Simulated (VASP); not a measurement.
**SrHfO3: NMR shieldings**

Aim: NMR shielding tensors and field gradients of SrHfO3. The cell has space group Pm-3m. The start is a cell from a database of measured crystal structures.

Calculated with VASP 6.6.1; LDA; plane waves and PAW (Hf_sv_GW, Sr_sv, O), in the first sound run; inputs show where later runs differ.

## 1. Set-up

The structure is cubic, space group Pm-3m (No. 221). Conventional cell: a = 4.114 Å, b = 4.114 Å, c = 4.114 Å, α = 90.00°, β = 90.00°, γ = 90.00°. Hf has 6 O at 2.06 Å nearest. Sr has 12 O at 2.91 Å nearest. O has 2 Hf at 2.06 Å and 4 Sr at 2.91 Å nearest. Farther neighbours and most contacts between anions are not listed.

As a file:

```cif
data_structure
_symmetry_space_group_name_H-M 'P 1'
_symmetry_Int_Tables_number 1
_cell_length_a 4.1138
_cell_length_b 4.1138
_cell_length_c 4.1138
_cell_angle_alpha 90.000
_cell_angle_beta 90.000
_cell_angle_gamma 90.000
_cell_volume 69.62
loop_
_atom_site_label
_atom_site_type_symbol
_atom_site_fract_x
_atom_site_fract_y
_atom_site_fract_z
_atom_site_occupancy
Hf1 Hf 0.00000 0.00000 0.00000 1
Sr2 Sr 0.50000 0.50000 0.50000 1
O3 O 0.00000 0.00000 0.50000 1
O4 O 0.00000 0.50000 0.00000 1
O5 O 0.50000 0.00000 0.00000 1
```

## 2. Ground state

A ground-state run shows first whether the cell has a gap, which the next steps need; its size sets how fine their mesh has to be.

File INCAR:

```
SYSTEM = SrHfO3
PREC = Accurate
ENCUT = 520
EDIFF = 1E-07
NELM = 100
ISMEAR = 0
SIGMA = 0.01
LREAL = .FALSE.
ALGO = Normal
GGA = CA
NBANDS = 26
LASPH = .TRUE.
LORBIT = 11
LWAVE = .FALSE.
LCHARG = .FALSE.
KPAR = 2
```

File POSCAR:

```
SrHfO3
1.0
    4.1138000000      0.0000000000      0.0000000000
    0.0000000000      4.1138000000      0.0000000000
    0.0000000000      0.0000000000      4.1138000000
Hf Sr O
1 1 3
Direct
    0.0000000000      0.0000000000      0.0000000000
    0.5000000000      0.5000000000      0.5000000000
    0.0000000000      0.0000000000      0.5000000000
    0.0000000000      0.5000000000      0.0000000000
    0.5000000000      0.0000000000      0.0000000000
```

File KPOINTS:

```
Automatic mesh
0
Gamma
5 5 5
0 0 0
```

Potentials, in the order of the species: Hf_sv_GW, Sr_sv and O (PBE family, release 64).

Run with:

```console
> mpirun -np 2 vasp_std
```

The program printed:

```text
[banner, memory and clock lines left out]
running    2 mpi-ranks, on    1 nodes
 distrk:  each k-point on    1 cores,    2 groups
 distr:  one band on    1 cores,    1 groups

 POSCAR found type information on POSCAR HfSrO
 POSCAR found :  3 types and       5 ions
|                                                                             |
|               ----> ADVICE to this user running VASP <----                  |
|                                                                             |
|     You enforced a specific xc type in the INCAR file but a different       |
|     [... a line on the potential file left out ...]
|     I HOPE YOU KNOW WHAT YOU ARE DOING!                                     |
|                                                                             |

 LDA part: xc-table for (Slater(with rela. corr.)+CA(PZ))
 , standard interpolation
 POSCAR, INCAR and KPOINTS ok, starting setup
 FFT: planning ... GRIDC
 FFT: planning ... GRID_SOFT
 FFT: planning ... GRID
 WAVECAR not read
 entering main loop
       N       E                     dE             d eps       ncg     rms          rms(c)
DAV:   1     0.283330031410E+03    0.28333E+03   -0.22503E+04   520   0.150E+03
DAV:   2    -0.390897687378E+02   -0.32242E+03   -0.31512E+03   680   0.347E+02
DAV:   3    -0.567735732776E+02   -0.17684E+02   -0.17610E+02   650   0.879E+01
DAV:   4    -0.575622985438E+02   -0.78873E+00   -0.78789E+00   834   0.104E+01
DAV:   5    -0.575673194553E+02   -0.50209E-02   -0.50207E-02   682   0.918E-01    0.902E+01
DAV:   6    -0.503225860709E+02    0.72447E+01   -0.38006E+01   620   0.328E+01    0.764E+01
DAV:   7    -0.500143598733E+02    0.30823E+00   -0.28884E+00   698   0.104E+01    0.560E+01
DAV:   8    -0.502142930310E+02   -0.19993E+00   -0.98150E-01   628   0.748E+00    0.537E+01
DAV:   9    -0.499531709060E+02    0.26112E+00   -0.72395E-01   594   0.610E+00    0.187E+01
DAV:  10    -0.499533012762E+02   -0.13037E-03   -0.19918E-02   776   0.806E-01    0.848E+00
DAV:  11    -0.499528946875E+02    0.40659E-03   -0.12680E-03   662   0.217E-01    0.479E+00
DAV:  12    -0.499527949069E+02    0.99781E-04   -0.28212E-04   730   0.103E-01    0.189E+00
DAV:  13    -0.499527668206E+02    0.28086E-04   -0.14124E-04   794   0.665E-02    0.616E-01
DAV:  14    -0.499527680724E+02   -0.12518E-05   -0.11912E-05   706   0.184E-02    0.310E-01
DAV:  15    -0.499527678010E+02    0.27145E-06   -0.14862E-06   804   0.697E-03    0.419E-02
DAV:  16    -0.499527677728E+02    0.28133E-07   -0.19177E-07   582   0.299E-03
   1 F= -.49952768E+02 E0= -.49952768E+02  d E =-.192532-105
```

The job ended after 5.8 s (2 MPI ranks of Intel Xeon 6975P-C (Granite Rapids), shared host; peak memory 0.31 GiB).

The logs omit lines about the potential files and the build; timing stands in the text.

From OUTCAR (step 2):

```text
ion  position               nearest neighbor table
   1  0.000  0.000  0.000-   3 2.06   4 2.06   5 2.06   3 2.06   4 2.06   5 2.06   2 3.56   2 3.56
                             2 3.56   2 3.56   2 3.56   2 3.56   2 3.56   2 3.56
   2  0.500  0.500  0.500-   3 2.91   4 2.91   5 2.91   4 2.91   5 2.91   3 2.91   5 2.91   5 2.91
                             3 2.91   4 2.91   4 2.91   3 2.91   1 3.56   1 3.56   1 3.56   1 3.56
   3  0.000  0.000  0.500-   1 2.06   1 2.06   2 2.91   2 2.91   2 2.91   2 2.91
   4  0.000  0.500  0.000-   1 2.06   1 2.06   2 2.91   2 2.91   2 2.91   2 2.91
   5  0.500  0.000  0.000-   1 2.06   1 2.06   2 2.91   2 2.91   2 2.91   2 2.91

  LATTYP: Found a simple cubic cell.
 ALAT       =     4.1138000000

 Subroutine GETGRP returns: Found 48 space group operations
 (whereof 48 operations were pure point group operations)

The static configuration has the point symmetry O_h .

 Found     10 irreducible k-points:

   k-points           NKPTS =     10   k-points in BZ     NKDIM =     10   number of bands    NBANDS=     26

   dimension x,y,z NGX =    32 NGY =   32 NGZ =   32
   dimension x,y,z NGXF=    64 NGYF=   64 NGZF=   64

   ENCUT  =  520.0 eV  38.22 Ry    6.18 a.u.   7.65  7.65  7.65*2*pi/ulx,y,z

   NELECT =      40.0000    total number of electrons

 k-points in reciprocal lattice and weights: Automatic mesh
   0.00000000  0.00000000  0.00000000       0.008
   0.20000000  0.00000000  0.00000000       0.048
   0.40000000  0.00000000  0.00000000       0.048
   0.20000000  0.20000000  0.00000000       0.096
   0.40000000  0.20000000  0.00000000       0.192
   0.40000000  0.40000000  0.00000000       0.096
   0.20000000  0.20000000  0.20000000       0.064
   0.40000000  0.20000000  0.20000000       0.192
   0.40000000  0.40000000  0.20000000       0.192
   0.40000000  0.40000000  0.40000000       0.064

 average (electrostatic) potential at core
       1 -85.5170       2 -35.4564       3 -69.5027       4 -69.5027       5 -69.5027

 E-fermi :   3.3539

 k-point     1 :       0.0000    0.0000    0.0000
  band No.  band energies     occupation
    ...
     16       2.3115      2.00000
     17       2.3115      2.00000
     18       3.0704      2.00000
     19       3.0704      2.00000
     20       3.0704      2.00000
     21       6.9141      0.00000
     22       6.9141      0.00000
     23       6.9141      0.00000
     24       7.7808      0.00000
     25       8.1793      0.00000
    ...

 k-point     2 :       0.2000    0.0000    0.0000
  band No.  band energies     occupation
    ...
     16       1.9340      2.00000
     17       2.0151      2.00000
     18       2.0455      2.00000
     19       2.9663      2.00000
     20       2.9663      2.00000
     21       7.0823      0.00000
     22       7.8267      0.00000
     23       7.8267      0.00000
     24       8.5368      0.00000
     25       8.7455      0.00000
    ...

 k-point     3 :       0.4000    0.0000    0.0000
  band No.  band energies     occupation
    ...
     16       1.3868      2.00000
     17       1.3868      2.00000
     18       1.6764      2.00000
     19       2.8802      2.00000
     20       2.8802      2.00000
     21       7.4208      0.00000
     22       9.4380      0.00000
     23       9.4380      0.00000
     24       9.4965      0.00000
     25       9.6731      0.00000
    ...

  Total       -2.0865376     -2.0865376     -2.0865376     -0.0000000     -0.0000000      0.0000000
  in kB      -48.0183550    -48.0183550    -48.0183550     -0.0000000     -0.0000000      0.0000000
  external PRESSURE =     -48.0183550 kB  Pullay stress =       0.0000000 kB

  energy-cutoff  :      520.00
  volume of cell :       69.62
      direct lattice vectors                 reciprocal lattice vectors
     4.113800000  0.000000000  0.000000000     0.243084253  0.000000000  0.000000000
     0.000000000  4.113800000  0.000000000     0.000000000  0.243084253  0.000000000
     0.000000000  0.000000000  4.113800000     0.000000000  0.000000000  0.243084253

 POSITION                                       TOTAL-FORCE (eV/Angst)
 -----------------------------------------------------------------------------------
      0.00000      0.00000      0.00000         0.000000      0.000000      0.000000
      2.05690      2.05690      2.05690         0.000000      0.000000      0.000000
      0.00000      0.00000      2.05690         0.000000      0.000000      0.000000
      0.00000      2.05690      0.00000         0.000000      0.000000      0.000000
      2.05690      0.00000      0.00000         0.000000      0.000000      0.000000
 -----------------------------------------------------------------------------------
    total drift:                                0.000000      0.000000     -0.000000

  FREE ENERGIE OF THE ION-ELECTRON SYSTEM (eV)
  ---------------------------------------------------
  free  energy   TOTEN  =       -49.9527677728 eV

  energy  without entropy=      -49.9527677728  energy(sigma->0) =      -49.95276777

 total charge
# of ion       s       p       d       f       tot
--------------------------------------------------
    1        4.393   6.051   1.308   0.165  11.916
    2        1.991   5.709   0.166   0.000   7.865
    3        1.546   3.480   0.000   0.000   5.026
    4        1.546   3.480   0.000   0.000   5.026
    5        1.546   3.480   0.000   0.000   5.026
--------------------------------------------------
tot         11.022  22.199   1.473   0.165  34.858

[... 3 further parts left out ...]
```

The gap is read on the k-mesh alone, so it is an upper bound where the band edges lie off the mesh. The PAW data sets were made with PBE, though LDA sets exist; this is a small mismatch.

A gap read on the k-mesh alone can miss the band edges.

This step gave:

```
free energy (TOTEN)            : -49.95 eV
Fermi energy                   : 3.354 eV
pressure                       : -4.802 GPa
gap on the k-mesh              : 3.714 eV
least direct gap on the k-mesh : 3.844 eV
```

The cell has a gap of 3.71 eV on this mesh and a pressure of -4.8 GPa, which holds the misfit of the given cell and coordinates with this functional, and any error of cutoff, mesh and data sets. Spin-orbit coupling is left out, which can shift or reorder these edges.

(Part 1 of 3 ends here.)

[Lines on the potential files, build, host, timing and source positions are cut from VASP's logs without a mark.]

[Logs are printed without paths, hosts, clocks, repeated set-up lines and the standing remarks that a program may print on its own settings, such as how far it seeks lower states.]

[Hosts, paths, dates, database ids (printed as entryN), source tags and the programs' standing remarks are cut or masked in the printed files.]
